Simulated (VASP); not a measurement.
# CrCuO4: structure and properties in VASP, part 3 of 10

Aim: relax CrCuO4 with PBEsol + D3(BJ) + U, compute its properties on that cell and hold them against experiment. Left out of this account: 1 further run (relaxation: it shows nothing beyond the runs told). The start is a computed cell from the Materials Project.

VASP 6.6.1; PBEsol with D3(BJ), DFT+U (Cr d 4 eV, Cu d 4 eV), spin-polarised from a ferromagnetic start; plane waves and PAW (Cr_pv, Cu, O).

Still holding for the runs below: The magnetic state follows from one typed start and may not be the lowest. Experiment finds antiferromagnetic order in this phase (below 8.2 K, arxiv:1106.0662), so this ferromagnetic run describes another state. The valence top and the conduction bottom belong to opposite spins.

So far, gap on the k-mesh (eV): step 3 (relaxing cell and atoms (PBEsol + D3(BJ) + U)) 1.09. The relaxed cell has a, b, c = 5.397, 8.623, 5.806 Å (conventional setting).

## Step 4: Second relaxation

A relaxation keeps the plane waves of the cell it began with, so it is repeated from the new cell, on a basis made for it.

INCAR

```
SYSTEM = CrCuO4
PREC = Accurate
ENCUT = 520
EDIFF = 1E-06
NELM = 100
ISMEAR = 0
SIGMA = 0.05
LREAL = .FALSE.
ALGO = Normal
GGA = PS
IVDW = 12
NBANDS = 70
ISPIN = 2
MAGMOM = 3 3 0.6 0.6 0 0 0 0 0 0 0 0
LDAU = .TRUE.
LDAUTYPE = 2
LDAUL = 2 2 -1
LDAUU = 4 4 0
LDAUJ = 0 0 0
LDAUPRINT = 1
LASPH = .TRUE.
LMAXMIX = 4
LORBIT = 11
LWAVE = .FALSE.
LCHARG = .FALSE.
KPAR = 8
IBRION = 2
NSW = 60
ISIF = 3
EDIFFG = -0.01
```

POSCAR

```
CrCuO4
1.0
    2.6986580618     -4.3113553314      0.0000000000
    2.6986580618      4.3113553314      0.0000000000
    0.0000000000      0.0000000000      5.8064337581
Cr Cu O
2 2 8
Direct
    0.6313759221      0.3686240779      0.2500000000
    0.3686240779      0.6313759221      0.7500000000
    0.0000000000      0.0000000000      0.5000000000
    0.0000000000      0.0000000000      0.0000000000
    0.7446786813      0.7805762232      0.7500000000
    0.2553213187      0.2194237768      0.2500000000
    0.7805762232      0.7446786813      0.2500000000
    0.2194237768      0.2553213187      0.7500000000
    0.2615208620      0.7384791380      0.9737275210
    0.7384791380      0.2615208620      0.4737275210
    0.2615208620      0.7384791380      0.5262724790
    0.7384791380      0.2615208620      0.0262724790
```

KPOINTS

```
Automatic mesh
0
Gamma
5 5 4
0 0 0
```

The projector-augmented-wave data sets are Cr_pv, Cu and O (PBE family, release 64).

The run is started by

```
$ mpirun -np 8 vasp_std
```

The program printed:

```text
[... set-up lines as in an earlier step ...]
 entering main loop
       N       E                     dE             d eps       ncg     rms          rms(c)
DAV:   1     0.130428020594E+04    0.13043E+04   -0.45267E+04  7866   0.170E+03
DAV:   2     0.126515175967E+03   -0.11778E+04   -0.10443E+04  8010   0.490E+02
DAV:   3    -0.853277677462E+02   -0.21184E+03   -0.19411E+03  7972   0.205E+02
DAV:   4    -0.994974212359E+02   -0.14170E+02   -0.13884E+02  9640   0.574E+01
DAV:   5    -0.100060678346E+03   -0.56326E+00   -0.56098E+00  9988   0.121E+01    0.747E+01
DAV:   6    -0.111607891182E+03   -0.11547E+02   -0.11343E+02 10826   0.134E+02    0.855E+02
DAV:   7    -0.109169928700E+03    0.24380E+01   -0.54468E+01  9056   0.287E+01    0.146E+03
DAV:   8    -0.105009473786E+03    0.41605E+01   -0.28658E+00 10290   0.641E+00    0.139E+03
DAV:   9    -0.811726993280E+02    0.23837E+02   -0.23472E+02  9434   0.109E+02    0.421E+01
DAV:  10    -0.746613443686E+02    0.65114E+01   -0.15033E+01 11134   0.737E+01    0.427E+01
DAV:  11    -0.747541919265E+02   -0.92848E-01   -0.26808E+00 11714   0.260E+01    0.411E+01
DAV:  12    -0.747063695977E+02    0.47822E-01   -0.35192E-01 11168   0.597E+00    0.385E+01
DAV:  13    -0.746623428054E+02    0.44027E-01   -0.12558E-01 10066   0.474E+00    0.303E+01
DAV:  14    -0.746654503065E+02   -0.31075E-02   -0.46873E-02 11414   0.280E+00    0.236E+01
DAV:  15    -0.746669838274E+02   -0.15335E-02   -0.95235E-03  9472   0.661E-01    0.221E+01
DAV:  16    -0.746680205184E+02   -0.10367E-02   -0.41973E-03  9798   0.534E-01    0.180E+01
DAV:  17    -0.746689093666E+02   -0.88885E-03   -0.66686E-04 10252   0.233E-01    0.156E+01
DAV:  18    -0.746691824129E+02   -0.27305E-03   -0.22004E-04 10410   0.163E-01    0.136E+01
DAV:  19    -0.746698015733E+02   -0.61916E-03   -0.16179E-04 11114   0.174E-01    0.107E+01
DAV:  20    -0.746701169377E+02   -0.31536E-03   -0.15814E-04 10946   0.102E-01    0.936E+00
DAV:  21    -0.746702205420E+02   -0.10360E-03   -0.75731E-05 12452   0.104E-01    0.869E+00
DAV:  22    -0.746704714518E+02   -0.25091E-03   -0.79249E-05 10222   0.917E-02    0.840E+00
DAV:  23    -0.746705185760E+02   -0.47124E-04   -0.21112E-05  9646   0.253E-02    0.849E+00
DAV:  24    -0.746704977203E+02    0.20856E-04   -0.19770E-06  6344   0.130E-02    0.839E+00
DAV:  25    -0.746703374251E+02    0.16030E-03   -0.62782E-06  8840   0.338E-02    0.746E+00
DAV:  26    -0.746701531388E+02    0.18429E-03   -0.62502E-06  9250   0.305E-02    0.632E+00
DAV:  27    -0.746699371550E+02    0.21598E-03   -0.18485E-05 10234   0.552E-02    0.467E+00
DAV:  28    -0.746697508581E+02    0.18630E-03   -0.25889E-05  9560   0.676E-02    0.273E+00
DAV:  29    -0.746696745046E+02    0.76353E-04   -0.23411E-05 10456   0.533E-02    0.123E+00
DAV:  30    -0.746696567415E+02    0.17763E-04   -0.10505E-05 10720   0.275E-02    0.391E-01
DAV:  31    -0.746696538177E+02    0.29238E-05   -0.14928E-06  6162   0.121E-02    0.537E-02
DAV:  32    -0.746696536163E+02    0.20140E-06   -0.98151E-07  4242   0.637E-03
   1 F= -.76631107E+02 E0= -.76631107E+02  d E =-.766311E+02  mag=     2.0000
 curvature:   0.00 expect dE= 0.000E+00 dE for cont linesearch  0.000E+00
 trial: gam= 0.00000 g(F)=  0.171E-04 g(S)=  0.194E-05 ort = 0.000E+00 (trialstep = 0.100E+01)
 search vector abs. value=  0.191E-04
 reached required accuracy - stopping structural energy minimisation
```

Elapsed: 4.4 min, on 8 MPI ranks of AMD EPYC 7R43, shared host; peak memory 4.4 GiB.

OUTCAR, selected parts (step 4):

```text
  LATTYP: Found a base centered orthorhombic cell.
 ALAT       =     5.3973161236
 B/A-ratio  =     1.5975922969
 C/A-ratio  =     1.0758001987

 Found     27 irreducible k-points:

   ENCUT  =  520.0 eV  38.22 Ry    6.18 a.u.   9.46  9.46 10.80*2*pi/ulx,y,z

   NELECT =      94.0000    total number of electrons

atom =   1  type =  1  l = 2

 onsite density matrix

spin component  1

  0.4645  0.0000 -0.0000 -0.0000  0.0000
  0.0000  0.5779  0.0000 -0.0000  0.0000
 -0.0000  0.0000  0.4942 -0.0000 -0.0606
 -0.0000 -0.0000 -0.0000  0.3754 -0.0000
  0.0000  0.0000 -0.0606 -0.0000  0.3959

spin component  2

  0.4447  0.0000 -0.0000  0.0000  0.0000
  0.0000  0.5791  0.0000  0.0000  0.0000
 -0.0000  0.0000  0.4946 -0.0000 -0.0618
  0.0000  0.0000 -0.0000  0.3735  0.0000
  0.0000  0.0000 -0.0618  0.0000  0.4094

 occupancies and eigenvectors

  o =  0.3670  v =  0.0000 -0.0000 -0.4303 -0.0000 -0.9027  0.0000  0.0000  0.0000  0.0000  0.0000      0.0000  0.0000  0.0000  0.0000  0.0000  0.0000  0.0000  0.0000  0.0000  0.0000
  o =  0.3735  v =  0.0000  0.0000  0.0000  0.0000  0.0000  0.0000  0.0000  0.0000  1.0000  0.0000      0.0000  0.0000  0.0000  0.0000  0.0000  0.0000  0.0000  0.0000  0.0000  0.0000
  o =  0.3754  v =  0.0000 -0.0000  0.0000 -1.0000  0.0000  0.0000  0.0000  0.0000  0.0000  0.0000      0.0000  0.0000  0.0000  0.0000  0.0000  0.0000  0.0000  0.0000  0.0000  0.0000
  o =  0.3769  v =  0.0000  0.0000  0.0000  0.0000  0.0000  0.0000 -0.0000  0.4652 -0.0000  0.8852      0.0000  0.0000  0.0000  0.0000  0.0000  0.0000  0.0000  0.0000  0.0000  0.0000
  o =  0.4447  v =  0.0000  0.0000  0.0000  0.0000  0.0000  1.0000  0.0000  0.0000  0.0000  0.0000      0.0000  0.0000  0.0000  0.0000  0.0000  0.0000  0.0000  0.0000  0.0000  0.0000
  o =  0.4645  v =  1.0000  0.0000  0.0000  0.0000  0.0000  0.0000  0.0000  0.0000  0.0000  0.0000      0.0000  0.0000  0.0000  0.0000  0.0000  0.0000  0.0000  0.0000  0.0000  0.0000
  o =  0.5231  v =  0.0000  0.0000 -0.9027  0.0000  0.4303  0.0000  0.0000  0.0000  0.0000  0.0000      0.0000  0.0000  0.0000  0.0000  0.0000  0.0000  0.0000  0.0000  0.0000  0.0000
  o =  0.5271  v =  0.0000  0.0000  0.0000  0.0000  0.0000  0.0000 -0.0000 -0.8852  0.0000  0.4652      0.0000  0.0000  0.0000  0.0000  0.0000  0.0000  0.0000  0.0000  0.0000  0.0000
  o =  0.5779  v =  0.0000 -1.0000 -0.0000  0.0000  0.0000  0.0000  0.0000  0.0000  0.0000  0.0000      0.0000  0.0000  0.0000  0.0000  0.0000  0.0000  0.0000  0.0000  0.0000  0.0000
  o =  0.5791  v =  0.0000  0.0000  0.0000  0.0000  0.0000  0.0000 -1.0000  0.0000  0.0000 -0.0000      0.0000  0.0000  0.0000  0.0000  0.0000  0.0000  0.0000  0.0000  0.0000  0.0000

atom =   2  type =  1  l = 2

 onsite density matrix

spin component  1

  0.4645  0.0000 -0.0000 -0.0000  0.0000
  0.0000  0.5779  0.0000 -0.0000 -0.0000
 -0.0000  0.0000  0.4942 -0.0000 -0.0606
 -0.0000 -0.0000 -0.0000  0.3754 -0.0000
  0.0000 -0.0000 -0.0606 -0.0000  0.3959

spin component  2

 occupancies and eigenvectors

  o =  0.3670  v =  0.0000  0.0000 -0.4303 -0.0000 -0.9027  0.0000  0.0000  0.0000  0.0000  0.0000      0.0000  0.0000  0.0000  0.0000  0.0000  0.0000  0.0000  0.0000  0.0000  0.0000
  o =  0.3735  v =  0.0000  0.0000  0.0000  0.0000  0.0000  0.0000  0.0000  0.0000  1.0000  0.0000      0.0000  0.0000  0.0000  0.0000  0.0000  0.0000  0.0000  0.0000  0.0000  0.0000
  o =  0.3754  v =  0.0000 -0.0000  0.0000 -1.0000  0.0000  0.0000  0.0000  0.0000  0.0000  0.0000      0.0000  0.0000  0.0000  0.0000  0.0000  0.0000  0.0000  0.0000  0.0000  0.0000
  o =  0.3769  v =  0.0000  0.0000  0.0000  0.0000  0.0000  0.0000 -0.0000  0.4652 -0.0000  0.8852      0.0000  0.0000  0.0000  0.0000  0.0000  0.0000  0.0000  0.0000  0.0000  0.0000
  o =  0.4447  v =  0.0000  0.0000  0.0000  0.0000  0.0000  1.0000  0.0000  0.0000  0.0000  0.0000      0.0000  0.0000  0.0000  0.0000  0.0000  0.0000  0.0000  0.0000  0.0000  0.0000
  o =  0.4645  v =  1.0000  0.0000  0.0000  0.0000  0.0000  0.0000  0.0000  0.0000  0.0000  0.0000      0.0000  0.0000  0.0000  0.0000  0.0000  0.0000  0.0000  0.0000  0.0000  0.0000
  o =  0.5231  v =  0.0000  0.0000 -0.9027  0.0000  0.4303  0.0000  0.0000  0.0000  0.0000  0.0000      0.0000  0.0000  0.0000  0.0000  0.0000  0.0000  0.0000  0.0000  0.0000  0.0000
  o =  0.5271  v =  0.0000  0.0000  0.0000  0.0000  0.0000  0.0000  0.0000 -0.8852 -0.0000  0.4652      0.0000  0.0000  0.0000  0.0000  0.0000  0.0000  0.0000  0.0000  0.0000  0.0000
  o =  0.5779  v =  0.0000 -1.0000 -0.0000  0.0000  0.0000  0.0000  0.0000  0.0000  0.0000  0.0000      0.0000  0.0000  0.0000  0.0000  0.0000  0.0000  0.0000  0.0000  0.0000  0.0000
  o =  0.5791  v =  0.0000  0.0000  0.0000  0.0000  0.0000  0.0000 -1.0000 -0.0000  0.0000 -0.0000      0.0000  0.0000  0.0000  0.0000  0.0000  0.0000  0.0000  0.0000  0.0000  0.0000

atom =   3  type =  2  l = 2

 onsite density matrix

spin component  1

  0.9703  0.0000  0.0000  0.0056  0.0000
  0.0000  0.9696  0.0017  0.0000  0.0002
  0.0000  0.0017  0.9759  0.0000  0.0016
  0.0056  0.0000  0.0000  1.0122  0.0000
  0.0000  0.0002  0.0016  0.0000  0.9789

spin component  2

  0.9525  0.0000  0.0000 -0.0905  0.0000
  0.0000  0.9662  0.0012  0.0000 -0.0007
  0.0000  0.0012  0.9730  0.0000 -0.0006
 -0.0905  0.0000  0.0000  0.3684  0.0000
  0.0000 -0.0007 -0.0006  0.0000  0.9743

[...]
o =  0.9729  v =  0.0000  0.0000  0.0000  0.0000  0.0000  0.0000 -0.1190  0.8912  0.0000  0.4378      0.0000  0.0000  0.0000  0.0000  0.0000  0.0000  0.0000  0.0000  0.0000  0.0000
  o =  0.9747  v =  0.0000  0.0000  0.0000  0.0000  0.0000  0.0000  0.1318 -0.4229  0.0000  0.8966      0.0000  0.0000  0.0000  0.0000  0.0000  0.0000  0.0000  0.0000  0.0000  0.0000
  o =  0.9755  v =  0.0000 -0.2285  0.8744  0.0000 -0.4281  0.0000  0.0000  0.0000  0.0000  0.0000      0.0000  0.0000  0.0000  0.0000  0.0000  0.0000  0.0000  0.0000  0.0000  0.0000
  o =  0.9796  v =  0.0000  0.0896 -0.4190  0.0000 -0.9036  0.0000  0.0000  0.0000  0.0000  0.0000      0.0000  0.0000  0.0000  0.0000  0.0000  0.0000  0.0000  0.0000  0.0000  0.0000
  o =  1.0130  v = -0.1311  0.0000  0.0000  0.9914  0.0000  0.0000  0.0000  0.0000  0.0000  0.0000      0.0000  0.0000  0.0000  0.0000  0.0000  0.0000  0.0000  0.0000  0.0000  0.0000

 E-fermi :   2.6833

 spin component 1
 k-point     1 :       0.0000    0.0000    0.0000
  band No.  band energies     occupation
    ...
     44       0.5940      1.00000
     45       1.2323      1.00000
     46       1.4312      1.00000
     47       1.8146      1.00000
     48       1.9959      1.00000
     49       4.1410      0.00000
     50       4.7757      0.00000
     51       4.9611      0.00000
     52       5.0491      0.00000
     53       5.9244      0.00000
    ...

 k-point     2 :       0.2000    0.0000    0.0000
  band No.  band energies     occupation
    ...
     44       0.8111      1.00000
     45       1.2237      1.00000
     46       1.6232      1.00000
     47       1.6403      1.00000
     48       2.0847      1.00000
     49       4.3191      0.00000
     50       4.7629      0.00000
     51       4.8186      0.00000
     52       4.9910      0.00000
     53       5.6428      0.00000
    ...

 k-point     3 :       0.4000    0.0000    0.0000
  band No.  band energies     occupation
    ...
     44       0.8050      1.00000
     45       1.3750      1.00000
     46       1.5259      1.00000
     47       1.8219      1.00000
     48       2.1587      1.00000
     49       4.5641      0.00000
     50       4.5745      0.00000
     51       4.7991      0.00000
     52       4.8473      0.00000
     53       5.3587      0.00000
    ...

 k-point     4 :       0.2000    0.2000    0.0000
  band No.  band energies     occupation
    ...
     44       0.7595      1.00000
     45       1.3663      1.00000
     46       1.4420      1.00000
     47       1.7835      1.00000
     48       2.1564      1.00000
     49       4.5542      0.00000
     50       4.6655      0.00000
     51       4.7427      0.00000
     52       4.8244      0.00000
     53       5.3400      0.00000
    ...

 Edisp (eV)   -1.96145

  Total      -0.01575     0.01427    -0.00559     0.00000     0.00000     0.00000
  in kB      -0.18679     0.16916    -0.06629     0.00000     0.00000     0.00000
  external pressure =       -0.03 kB  Pullay stress =        0.00 kB

  energy-cutoff  :      520.00
  volume of cell :      135.11
      direct lattice vectors                 reciprocal lattice vectors
     2.698658062 -4.311355331  0.000000000     0.185277271 -0.115972812  0.000000000
     2.698658062  4.311355331  0.000000000     0.185277271  0.115972812  0.000000000
     0.000000000  0.000000000  5.806433758     0.000000000  0.000000000  0.172222752

 POSITION                                       TOTAL-FORCE (eV/Angst)
 -----------------------------------------------------------------------------------
      2.69866     -1.13282      1.45161        -0.000000     -0.000103      0.000000
      2.69866      1.13282      4.35483        -0.000000      0.000103      0.000000
      0.00000      0.00000      2.90322        -0.000000      0.000000      0.000000
      0.00000      0.00000      0.00000        -0.000000      0.000000      0.000000
      4.11614      0.15477      4.35483        -0.004269     -0.003105      0.000000
      1.28117     -0.15477      1.45161         0.004269      0.003105      0.000000
      4.11614     -0.15477      1.45161        -0.004269      0.003105      0.000000
      1.28117      0.15477      4.35483         0.004269     -0.003105      0.000000
      2.69866      2.05634      5.65388        -0.000000     -0.003414      0.007023
      2.69866     -2.05634      2.75067        -0.000000      0.003414      0.007023
      2.69866      2.05634      3.05577        -0.000000     -0.003414     -0.007023
      2.69866     -2.05634      0.15255        -0.000000      0.003414     -0.007023
 -----------------------------------------------------------------------------------
    total drift:                                0.000000     -0.000000      0.000000

  FREE ENERGIE OF THE ION-ELECTRON SYSTEM (eV)
  ---------------------------------------------------
  free  energy   TOTEN  =       -76.6311065135 eV

  energy  without entropy=      -76.6311065135  energy(sigma->0) =      -76.63110651

 total charge
# of ion       s       p       d       tot
------------------------------------------
    1        0.544   6.719   4.545  11.807
    2        0.544   6.719   4.545  11.807
    3        0.348   0.408   9.120   9.877
    4        0.348   0.408   9.120   9.877
    5        1.566   3.437   0.000   5.003
    6        1.566   3.437   0.000   5.003
    7        1.566   3.437   0.000   5.003
    8        1.566   3.437   0.000   5.003
    9        1.604   3.338   0.000   4.942
   10        1.604   3.338   0.000   4.942
   11        1.604   3.338   0.000   4.942
   12        1.604   3.338   0.000   4.942
--------------------------------------------------
tot         14.464  41.353  27.330  83.146

 magnetization (x)
# of ion       s       p       d       tot
------------------------------------------
    1        0.002   0.006   0.007   0.015
    2        0.002   0.006   0.007   0.015
    3       -0.002  -0.001   0.673   0.670
    4       -0.002  -0.001   0.673   0.670
    5        0.009   0.093   0.000   0.102
    6        0.009   0.093   0.000   0.102
    7        0.009   0.093   0.000   0.102
    8        0.009   0.093   0.000   0.102
    9        0.000   0.035   0.000   0.035
   10        0.000   0.035   0.000   0.035
   11        0.000   0.035   0.000   0.035
   12        0.000   0.035   0.000   0.035
--------------------------------------------------
tot          0.038   0.520   1.359   1.916

[... 6 parts as in an earlier step ...]

[... 10 further parts left out ...]
```

CONTCAR:

```
CrCuO4
   1.00000000000000
     2.6986580617999998   -4.3113553313999997    0.0000000000000000
     2.6986580617999998    4.3113553313999997    0.0000000000000000
     0.0000000000000000    0.0000000000000000    5.8064337580999998
  Cr              Cu              O
     2     2     8
Direct
     0.6313759220999984    0.3686240779000016    0.2500000000000000
     0.3686240779000016    0.6313759220999984    0.7500000000000000
     0.0000000000000000    0.0000000000000000    0.5000000000000000
     0.0000000000000000    0.0000000000000000    0.0000000000000000
     0.7446786813000017    0.7805762232000006    0.7500000000000000
     0.2553213186999983    0.2194237767999994    0.2500000000000000
     0.7805762232000006    0.7446786813000017    0.2500000000000000
     0.2194237767999994    0.2553213186999983    0.7500000000000000
     0.2615208619999976    0.7384791380000024    0.9737275210000007
     0.7384791380000024    0.2615208619999976    0.4737275210000007
     0.2615208619999976    0.7384791380000024    0.5262724789999993
     0.7384791380000024    0.2615208619999976    0.0262724789999993
```

Little changed from the start: no atom moved by 0.005 Å and no cell edge by 0.1 %.

Numbers from this step:

```
free energy (TOTEN)                             : -76.6311 eV
pressure                                        : -0.002797 GPa
least direct gap on the k-mesh, within one spin : 1.283 eV
SCF cycles over all ionic steps                 : 32
```

It ends with a largest force of 0.008 eV/Å and a pressure of 0.00 GPa. The volume moved by under 0.01 %: the run met its threshold at the first step.

(Part 3 of 10 ends here.)

[Lines on the potential files, build, host, timing and source positions are cut from VASP's logs without a mark.]

[Logs are printed without paths, hosts, clocks, repeated set-up lines and the standing remarks that a program may print on its own settings, such as how far it seeks lower states.]

[Hosts, paths, dates, database ids (printed as entryN), source tags and the programs' standing remarks are cut or masked in the printed files.]

[A measured line is paired with the nearest computed mode of its activity, which favours agreement.]

[In band tables of VASP the shares of atoms and orbitals are scaled to a sum of 1 inside the atoms' spheres.]
